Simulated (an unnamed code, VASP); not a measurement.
# GaP in two plane-wave programs

One calculation is typed for both programs; each brings its own data sets. How far apart do they land? The cell is taken from a series of runs on this material, whose earlier steps may have relaxed, scaled, displaced or heated it; both programs get it as it stands.

Main program and level: unnamed code; plane waves, with VASP 6.6.1 beside it; PBE.

### Step 1. Set-up

The structure is tetragonal, space group I-4m2 (No. 119). The conventional cell has a = 3.906 Å, b = 3.906 Å, c = 5.451 Å, α = 90.00°, β = 90.00°, γ = 90.00°. Nearest to P lie 4 Ga at 2.38 Å. Nearest to Ga lie 4 P at 2.38 Å. Farther neighbours are not listed.

As a file:

```xyz
2
Lattice="0.0000 2.7616 2.7257 2.7616 0.0000 2.7257 2.7616 2.7616 0.0000" Properties=species:S:1:pos:R:3 pbc="T T T"
P     4.1424    4.1424    4.0886
Ga    0.0000    0.0000    0.0000
```

### Step 2. VASP: zone-centre phonons, PBE

Second derivatives magnify differences that forces hide, and they need a tight electronic threshold.

Lines of VASP's logs that name or quote its potential files are left out.

The input, INCAR:

```
SYSTEM = GaP
PREC = Accurate
ENCUT = 500
EDIFF = 1E-08
NELM = 120
ISMEAR = 0
SIGMA = 0.01
LREAL = .FALSE.
ALGO = Normal
GGA = PE
NBANDS = 15
LORBIT = 11
LWAVE = .FALSE.
LCHARG = .FALSE.
ISIF = 2
IBRION = 8
LEPSILON = .TRUE.
LASPH = .TRUE.
GGA_COMPAT = .FALSE.
EFERMI = MIDGAP
KPAR = 2
```

The input, POSCAR:

```
GaP
1.0
    0.0000000000      2.7616162480      2.7257273362
    2.7616162480      0.0000000000      2.7257273362
    2.7616162480      2.7616162480      0.0000000000
P Ga
1 1
Direct
    0.7500000000      0.7500000000      0.7500000000
    0.0000000000      0.0000000000      0.0000000000
```

The input, KPOINTS:

```
Automatic mesh
0
Gamma
12 12 12
0 0 0
```

The projector-augmented-wave data sets are P and Ga_d (PBE family, release 64).

On the command line:

```
$ mpirun -np 2 vasp_std
```

Numbers of over 12 decimals in the logs are rounded to 6 here.

Log:

```text
[banner, memory and clock lines left out]
running    2 mpi-ranks, on    1 nodes
 distrk:  each k-point on    1 cores,    2 groups
 distr:  one band on    1 cores,    1 groups

 POSCAR found type information on POSCAR P Ga
 POSCAR found :  2 types and       2 ions
 LDA part: xc-table for (Slater+PW92), standard interpolation
 POSCAR, INCAR and KPOINTS ok, starting setup
 FFT: planning ... GRIDC
 FFT: planning ... GRID_SOFT
 FFT: planning ... GRID
 WAVECAR not read
 entering main loop
       N       E                     dE             d eps       ncg     rms          rms(c)
DAV:   1     0.803271793886E+02    0.80327E+02   -0.88996E+03  4994   0.166E+03
DAV:   2    -0.306940902607E+01   -0.83397E+02   -0.79733E+02  5492   0.314E+02
DAV:   3    -0.928075521878E+01   -0.62113E+01   -0.61876E+01  6143   0.682E+01
DAV:   4    -0.938548435894E+01   -0.10473E+00   -0.10469E+00  5993   0.972E+00
DAV:   5    -0.938760395527E+01   -0.21196E-02   -0.21194E-02  6504   0.120E+00    0.413E+00
DAV:   6    -0.915068218808E+01    0.23692E+00   -0.39825E-01  7487   0.108E+01    0.271E+00
DAV:   7    -0.912577220651E+01    0.24910E-01   -0.93727E-02  6423   0.210E+00    0.109E+00
DAV:   8    -0.912610530634E+01   -0.33310E-03   -0.13383E-02  6069   0.148E+00    0.170E-01
DAV:   9    -0.912650385208E+01   -0.39855E-03   -0.13956E-03  6260   0.556E-01    0.867E-02
DAV:  10    -0.912657398588E+01   -0.70134E-04   -0.11409E-04  7557   0.111E-01    0.425E-02
DAV:  11    -0.912664736386E+01   -0.73378E-04   -0.10441E-04  5674   0.894E-02    0.542E-03
DAV:  12    -0.912664694397E+01    0.41989E-06   -0.32093E-06  6235   0.247E-02    0.254E-03
DAV:  13    -0.912664727698E+01   -0.33302E-06   -0.96283E-07  6011   0.870E-03    0.182E-03
DAV:  14    -0.912664728821E+01   -0.11222E-07   -0.38870E-08  6382   0.168E-03    0.148E-03
DAV:  15    -0.912664729005E+01   -0.18445E-08   -0.31793E-09  4503   0.443E-04
   1 F= -.91266473E+01 E0= -.91266473E+01  d E =0.000000E+00
 Linear response reoptimize wavefunctions to high precision
DAV:   1    -0.912664728453E+01    0.55179E-08   -0.15064E-09  4628   0.327E-04
DAV:   2    -0.912664728455E+01   -0.15916E-10   -0.27691E-10  3320   0.139E-04
 Linear response G [H, r] |phi>, progress :
  Direction:   1
       N       E                     dE             d eps       ncg     rms
RMM:   1    -0.392966588901E+02   -0.39297E+02    0.17484E+02  5683   0.229E+02
RMM:   2    -0.473711191302E+02   -0.80745E+01   -0.21134E+01 10207   0.340E+01
RMM:   3    -0.481862883090E+02   -0.81517E+00   -0.19797E+00 10176   0.828E+00
RMM:   4    -0.482144510429E+02   -0.28163E-01   -0.29533E-01 10610   0.224E+00
RMM:   5    -0.482016155973E+02    0.12835E-01   -0.39582E-02 10694   0.592E-01
RMM:   6    -0.482018907769E+02   -0.27518E-03   -0.32933E-02 10860   0.200E-01
RMM:   7    -0.481990324628E+02    0.28583E-02   -0.33203E-03 10934   0.742E-02
RMM:   8    -0.481987297053E+02    0.30276E-03   -0.14108E-04 10995   0.313E-02
RMM:   9    -0.481987199477E+02    0.97577E-05   -0.77914E-06 11032   0.143E-02
RMM:  10    -0.481987203659E+02   -0.41822E-06   -0.43332E-06 10844   0.753E-03
RMM:  11    -0.481987263590E+02   -0.59931E-05   -0.62305E-05  9928   0.467E-03
RMM:  12    -0.481987259622E+02    0.39681E-06   -0.57829E-05  8617   0.339E-03
RMM:  13    -0.481987207708E+02    0.51914E-05   -0.60575E-06  7328   0.284E-03
RMM:  14    -0.481987250953E+02   -0.43245E-05   -0.49490E-05  6347   0.256E-03
RMM:  15    -0.481987192158E+02    0.58795E-05    0.78657E-06  5947   0.247E-03
RMM:  16    -0.481987255800E+02   -0.63641E-05   -0.58080E-05  5743   0.238E-03
RMM:  17    -0.481987189727E+02    0.66073E-05    0.10178E-05  5608   0.238E-03
 Linear response G [H, r] |phi>, progress :
  Direction:   2
       N       E                     dE             d eps       ncg     rms
RMM:   1    -0.374522913833E+02   -0.37452E+02    0.17102E+02  5704   0.225E+02
RMM:   2    -0.430815869842E+02   -0.56293E+01   -0.18491E+01 10145   0.326E+01
RMM:   3    -0.440109602666E+02   -0.92937E+00   -0.18669E+00 10108   0.810E+00
RMM:   4    -0.440389329808E+02   -0.27973E-01   -0.29369E-01 10573   0.228E+00
RMM:   5    -0.440272720295E+02    0.11661E-01   -0.42510E-02 10687   0.614E-01
RMM:   6    -0.440273549780E+02   -0.82948E-04   -0.32819E-02 10860   0.208E-01
RMM:   7    -0.440245273413E+02    0.28276E-02   -0.34387E-03 10899   0.772E-02
RMM:   8    -0.440242122513E+02    0.31509E-03   -0.11097E-04 11106   0.332E-02
RMM:   9    -0.440242064509E+02    0.58004E-05   -0.15467E-05 10990   0.156E-02
RMM:  10    -0.440242032938E+02    0.31571E-05    0.24813E-05 10889   0.841E-03
RMM:  11    -0.440242160277E+02   -0.12734E-04   -0.99609E-05 10017   0.517E-03
RMM:  12    -0.440242052868E+02    0.10741E-04    0.79268E-06  8776   0.371E-03
RMM:  13    -0.440242085338E+02   -0.32470E-05   -0.24379E-05  7272   0.299E-03
RMM:  14    -0.440242073717E+02    0.11620E-05   -0.12769E-05  6278   0.271E-03
[...]
RMM:  10    -0.121396354140E+01   -0.73358E-05   -0.40811E-07 30333   0.219E-03    0.276E-04
RMM:  11    -0.121395317448E+01    0.10367E-04    0.44152E-07 29748   0.978E-04    0.102E-04
RMM:  12    -0.121395199197E+01    0.11825E-05    0.56179E-07 27478   0.403E-04    0.567E-05
RMM:  13    -0.121395121256E+01    0.77941E-06    0.18464E-07 17398   0.187E-04    0.217E-05
[...]
RMM:  10    -0.120126826752E+01   -0.41088E-05   -0.11538E-07 17642   0.211E-03    0.284E-04
RMM:  11    -0.120125851566E+01    0.97519E-05    0.69608E-08 17516   0.926E-04    0.108E-04
RMM:  12    -0.120125692863E+01    0.15870E-05    0.74231E-08 16048   0.373E-04    0.528E-05
RMM:  13    -0.120125624852E+01    0.68010E-06    0.43465E-09  9559   0.169E-04    0.881E-06
 change of polarisation eV/A/(eV/A) component  3 :     0.834     0.178     2.217
 dielectric tensor                  component  3 :     3.629     0.773    10.650
 Linear response DOF=           4
 Linear response progress:
  Degree of freedom:   1/  4
       N       E                     dE             d eps       ncg     rms          rms(c)
RMM:   1    -0.510090759832E-01   -0.51009E-01    0.73111E-03 32977   0.173E+00
RMM:   2    -0.473537018347E-01    0.36554E-02   -0.57509E-03 26145   0.504E-01    0.116E-01
RMM:   3    -0.474633273970E-01   -0.10963E-03   -0.42610E-04 28658   0.159E-01    0.583E-02
RMM:   4    -0.478282365459E-01   -0.36491E-03   -0.64118E-05 28358   0.612E-02    0.115E-02
RMM:   5    -0.478655879303E-01   -0.37351E-04   -0.77259E-06 30257   0.217E-02    0.706E-03
RMM:   6    -0.478475994562E-01    0.17988E-04   -0.14885E-06 28249   0.795E-03    0.399E-03
RMM:   7    -0.478465407480E-01    0.10587E-05   -0.28717E-07 29723   0.318E-03    0.282E-04
RMM:   8    -0.478444514520E-01    0.20893E-05   -0.37047E-08 29021   0.102E-03    0.175E-04
RMM:   9    -0.478440055557E-01    0.44590E-06   -0.12570E-08 29542   0.353E-04    0.348E-05
RMM:  10    -0.478440902448E-01   -0.84689E-07   -0.68568E-09 29112   0.133E-04    0.502E-06
RMM:  11    -0.478441053825E-01   -0.15138E-07   -0.51178E-09 29479   0.639E-05    0.544E-06
RMM:  12    -0.478441061695E-01   -0.78701E-09   -0.41122E-09 29592   0.378E-05    0.541E-07
 first order change of Fermi-energy   0.61642E-04
 force on displaced ion       1 direction 1 :  -9.391   0.000  -0.000
 Born effective charge ion    1 direction 1 :  -2.242   0.000   0.000
 Linear response progress:
  Degree of freedom:   2/  4
       N       E                     dE             d eps       ncg     rms          rms(c)
RMM:   1    -0.506292577121E-01   -0.50629E-01    0.92030E-03 18955   0.173E+00
RMM:   2    -0.472618098923E-01    0.33674E-02   -0.56610E-03 15333   0.495E-01    0.115E-01
RMM:   3    -0.473594735952E-01   -0.97664E-04   -0.41611E-04 16811   0.156E-01    0.576E-02
RMM:   4    -0.477147336566E-01   -0.35526E-03   -0.62211E-05 16624   0.603E-02    0.113E-02
RMM:   5    -0.477522638334E-01   -0.37530E-04   -0.73274E-06 17653   0.212E-02    0.705E-03
RMM:   6    -0.477346149511E-01    0.17649E-04   -0.14209E-06 16595   0.782E-03    0.394E-03
RMM:   7    -0.477335073157E-01    0.11076E-05   -0.24977E-07 17315   0.310E-03    0.341E-04
RMM:   8    -0.477315235472E-01    0.19838E-05   -0.32669E-08 17038   0.956E-04    0.162E-04
RMM:   9    -0.477310064999E-01    0.51705E-06   -0.68769E-09 17285   0.349E-04    0.356E-05
RMM:  10    -0.477311014623E-01   -0.94962E-07   -0.36736E-09 17075   0.129E-04    0.579E-06
RMM:  11    -0.477311312053E-01   -0.29743E-07   -0.31983E-09 17175   0.630E-05    0.612E-06
RMM:  12    -0.477311263843E-01    0.48211E-08   -0.28934E-09 17415   0.358E-05    0.980E-07
 first order change of Fermi-energy   0.68360E-03
 force on displaced ion       1 direction 3 :  -0.000  -0.000  -9.381
 Born effective charge ion    1 direction 3 :   0.000   0.000  -2.184
 Linear response progress:
  Degree of freedom:   3/  4
       N       E                     dE             d eps       ncg     rms          rms(c)
RMM:   1    -0.164179791727E+00   -0.16418E+00    0.77393E-02 18020   0.805E+00
RMM:   2    -0.162790416427E+00    0.13894E-02   -0.25670E-02 27840   0.139E+00    0.515E-02
RMM:   3    -0.163087688383E+00   -0.29727E-03   -0.33679E-03 29057   0.407E-01    0.389E-02
RMM:   4    -0.162883998077E+00    0.20369E-03   -0.10822E-03 30278   0.165E-01    0.124E-02
RMM:   5    -0.162885489788E+00   -0.14917E-05   -0.46216E-05 30629   0.441E-02    0.508E-03
RMM:   6    -0.162894961311E+00   -0.94715E-05   -0.82396E-06 29476   0.165E-02    0.837E-04
RMM:   7    -0.162899684112E+00   -0.47228E-05   -0.26518E-06 30150   0.683E-03    0.148E-04
RMM:   8    -0.162899262570E+00    0.42154E-06   -0.10601E-06 30498   0.286E-03    0.499E-05
RMM:   9    -0.162899142384E+00    0.12019E-06   -0.55999E-07 29968   0.120E-03    0.162E-05
RMM:  10    -0.162899140216E+00    0.21683E-08   -0.21470E-07 30810   0.574E-04    0.990E-06
RMM:  11    -0.162899159941E+00   -0.19725E-07   -0.10023E-07 29897   0.287E-04    0.574E-06
RMM:  12    -0.162899139678E+00    0.20264E-07   -0.10186E-07 30786   0.165E-04    0.198E-06
RMM:  13    -0.162899138131E+00    0.15464E-08   -0.73154E-08 30466   0.108E-04    0.189E-06
 first order change of Fermi-energy   0.10231E-04
 force on displaced ion       2 direction 1 :  -9.394   0.000   0.000
 Born effective charge ion    2 direction 1 :   2.231   0.000   0.000
 Linear response progress:
  Degree of freedom:   4/  4
       N       E                     dE             d eps       ncg     rms          rms(c)
RMM:   1    -0.164039850382E+00   -0.16404E+00    0.83930E-02 10595   0.806E+00
RMM:   2    -0.162757352752E+00    0.12825E-02   -0.25795E-02 16054   0.138E+00    0.510E-02
RMM:   3    -0.163016007010E+00   -0.25865E-03   -0.36898E-03 16936   0.411E-01    0.383E-02
RMM:   4    -0.162827333403E+00    0.18867E-03   -0.11779E-03 17647   0.158E-01    0.131E-02
RMM:   5    -0.162799361785E+00    0.27972E-04   -0.44367E-05 17847   0.429E-02    0.440E-03
RMM:   6    -0.162806914225E+00   -0.75524E-05   -0.53858E-06 17341   0.159E-02    0.923E-04
RMM:   7    -0.162813911097E+00   -0.69969E-05   -0.14163E-06 17550   0.658E-03    0.155E-04
RMM:   8    -0.162812931478E+00    0.97962E-06   -0.30300E-07 17780   0.278E-03    0.471E-05
RMM:   9    -0.162812574423E+00    0.35705E-06   -0.29036E-07 17512   0.117E-03    0.207E-05
RMM:  10    -0.162812709057E+00   -0.13463E-06   -0.92411E-08 17878   0.568E-04    0.947E-06
RMM:  11    -0.162812742129E+00   -0.33071E-07   -0.56573E-08 17710   0.290E-04    0.573E-06
RMM:  12    -0.162812729177E+00    0.12952E-07   -0.29926E-08 17901   0.171E-04    0.194E-06
RMM:  13    -0.162812737330E+00   -0.81532E-08   -0.27313E-08 17627   0.115E-04    0.170E-06
 first order change of Fermi-energy   0.66417E-04
 force on displaced ion       2 direction 3 :   0.000   0.000  -9.410
 Born effective charge ion    2 direction 3 :   0.000   0.000   2.172
 Born effective charges drift removed
 Linear response finished
```

Parts of OUTCAR (step 2):

```text
ion  position               nearest neighbor table
   1  0.750  0.750  0.750-   2 2.38   2 2.38   2 2.38   2 2.38
   2  0.000  0.000  0.000-   1 2.38   1 2.38   1 2.38   1 2.38

  LATTYP: Found a body centered tetragonal cell.
 ALAT       =     3.9055151520
 C/A-ratio  =     1.3958349821

 Subroutine GETGRP returns: Found  8 space group operations
 (whereof  8 operations were pure point group operations)

The static configuration has the point symmetry D_2d.

 Found    163 irreducible k-points:

   k-points           NKPTS =    163   k-points in BZ     NKDIM =    163   number of bands    NBANDS=     15

   dimension x,y,z NGX =    28 NGY =   28 NGZ =   28
   dimension x,y,z NGXF=    56 NGYF=   56 NGZF=   56

   ENCUT  =  500.0 eV  36.75 Ry    6.06 a.u.   7.07  7.07  7.12*2*pi/ulx,y,z

   NELECT =      18.0000    total number of electrons

 k-points in reciprocal lattice and weights: Automatic mesh
   0.00000000  0.00000000  0.00000000       0.001
   0.08333333 -0.00000000  0.00000000       0.005
   0.16666667 -0.00000000  0.00000000       0.005
   0.25000000 -0.00000000  0.00000000       0.005
   0.33333333  0.00000000  0.00000000       0.005
   0.41666667  0.00000000  0.00000000       0.005
   0.50000000 -0.00000000  0.00000000       0.002
   0.08333333  0.08333333  0.00000000       0.001
   0.16666667  0.08333333  0.00000000       0.005
[...]
-0.33333333  0.16666667  0.50000000       0.002
  -0.25000000  0.25000000  0.50000000       0.001

 average (electrostatic) potential at core
       1 -83.6585       2 -65.6254

  Total       -0.0103018     -0.0103018      0.2314061      0.0000000      0.0000000      0.0000000
  in kB       -0.3969957     -0.3969957      8.9175644      0.0000000      0.0000000      0.0000000
  external PRESSURE =       2.7078576 kB  Pullay stress =       0.0000000 kB

  energy-cutoff  :      500.00
  volume of cell :       41.58
      direct lattice vectors                 reciprocal lattice vectors
     0.000000000  2.761616248  2.725727336    -0.181053396  0.181053396  0.183437277
     2.761616248  0.000000000  2.725727336     0.181053396 -0.181053396  0.183437277
     2.761616248  2.761616248  0.000000000     0.181053396  0.181053396 -0.183437277

 POSITION                                       TOTAL-FORCE (eV/Angst)
 -----------------------------------------------------------------------------------
      4.14242      4.14242      4.08859        -0.000000     -0.000000      0.000000
      0.00000      0.00000      0.00000         0.000000      0.000000     -0.000000
 -----------------------------------------------------------------------------------
    total drift:                               -0.000001     -0.000001     -0.000001

 MACROSCOPIC STATIC DIELECTRIC TENSOR (including local field effects in DFT)
 ------------------------------------------------------
          10.755590     0.000000     0.000000
          -0.000000    10.755590     0.000000
           0.000000     0.000000    10.650253
 ------------------------------------------------------

 PIEZOELECTRIC TENSOR (including local field effects)  for field in x, y, z        (C/m^2)
          XX          YY          ZZ          XY          YZ          ZX
  --------------------------------------------------------------------------------
  x     0.00000    -0.00000     0.00000     0.00000     0.80044     0.00000
  y    -0.00000    -0.00000     0.00000     0.00000     0.00000     0.80044
  z     0.00000     0.00000     0.00000     0.82343     0.00000     0.00000

 BORN EFFECTIVE CHARGES (including local field effects) (in |e|, cummulative output)
 ---------------------------------------------------------------------------------
 ion    1
    1    -2.23811     0.00000    -0.00000
    2     0.00000    -2.23811     0.00000
    3     0.00000     0.00000    -2.17832
 ion    2
    1     2.23811     0.00000     0.00000
    2     0.00000     2.23811    -0.00000
    3     0.00000     0.00000     2.17832

 Eigenvectors and eigenvalues of the dynamical matrix
 ----------------------------------------------------

   1 f  =   10.345198 THz    65.000796 2PiTHz  345.078662 cm-1    42.784282 meV
             X         Y         Z           dx          dy          dz
      4.142424  4.142424  4.088591     0.000000    0.832067    0.000000
      0.000000  0.000000  0.000000     0.000000   -0.554675    0.000000

   2 f  =   10.345198 THz    65.000796 2PiTHz  345.078662 cm-1    42.784282 meV
             X         Y         Z           dx          dy          dz
      4.142424  4.142424  4.088591     0.832067    0.000000    0.000000
      0.000000  0.000000  0.000000    -0.554675    0.000000    0.000000

   3 f  =   10.344273 THz    64.994984 2PiTHz  345.047808 cm-1    42.780457 meV
             X         Y         Z           dx          dy          dz
      4.142424  4.142424  4.088591     0.000000    0.000000    0.831710
      0.000000  0.000000  0.000000     0.000000    0.000000   -0.555210

   4 f/i=    0.000762 THz     0.004788 2PiTHz    0.025418 cm-1     0.003151 meV
             X         Y         Z           dx          dy          dz
      4.142424  4.142424  4.088591    -0.554675    0.000000    0.000000
      0.000000  0.000000  0.000000    -0.832067    0.000000    0.000000

   5 f/i=    0.000762 THz     0.004788 2PiTHz    0.025418 cm-1     0.003151 meV
             X         Y         Z           dx          dy          dz
      4.142424  4.142424  4.088591     0.000000   -0.554675    0.000000
      0.000000  0.000000  0.000000     0.000000   -0.832067    0.000000

   6 f/i=    0.007422 THz     0.046635 2PiTHz    0.247576 cm-1     0.030695 meV
             X         Y         Z           dx          dy          dz
      4.142424  4.142424  4.088591     0.000000    0.000000   -0.555210
      0.000000  0.000000  0.000000     0.000000    0.000000   -0.831710

 MACROSCOPIC STATIC DIELECTRIC TENSOR IONIC CONTRIBUTION
 ------------------------------------------------------
           2.321290    -0.000000     0.000000
          -0.000000     2.321290    -0.000000
           0.000000    -0.000000     2.198142
 ------------------------------------------------------

 ELASTIC MODULI CONTR FROM IONIC RELAXATION (kBar)
 Direction    XX          YY          ZZ          XY          YZ          ZX
 --------------------------------------------------------------------------------
 XX           0.0000      0.0000      0.0000      0.0000      0.0000      0.0000
 YY           0.0000      0.0000      0.0000      0.0000      0.0000      0.0000
 ZZ           0.0000      0.0000      0.0000      0.0000      0.0000      0.0000
 XY           0.0000      0.0000      0.0000   -172.3976      0.0000      0.0000
 YZ           0.0000      0.0000      0.0000      0.0000   -176.0935      0.0000
 ZX           0.0000      0.0000      0.0000      0.0000      0.0000   -157.2680
 --------------------------------------------------------------------------------

 PIEZOELECTRIC TENSOR IONIC CONTR  for field in x, y, z        (C/m^2)
          XX          YY          ZZ          XY          YZ          ZX
  --------------------------------------------------------------------------------
  x     0.00000     0.00000     0.00000    -0.00000    -0.60160     0.00000
  y     0.00000     0.00000     0.00000     0.00000     0.00000    -0.56853
  z     0.00000     0.00000     0.00000    -0.57925     0.00000     0.00000
```

The dielectric response converges more slowly with the mesh than energies do, so tensor and charges may still move on a finer one.

(Part 1 of 2 ends here.)

[Lines on the potential files, build, host, timing and source positions are cut from VASP's logs without a mark.]

[Logs are printed without paths, hosts, clocks, repeated set-up lines and the standing remarks that a program may print on its own settings, such as how far it seeks lower states.]

[Hosts, paths, dates, database ids (printed as entryN), source tags and the programs' standing remarks are cut or masked in the printed files.]

[VASP runs that did not converge can be left out without a line of their own.]
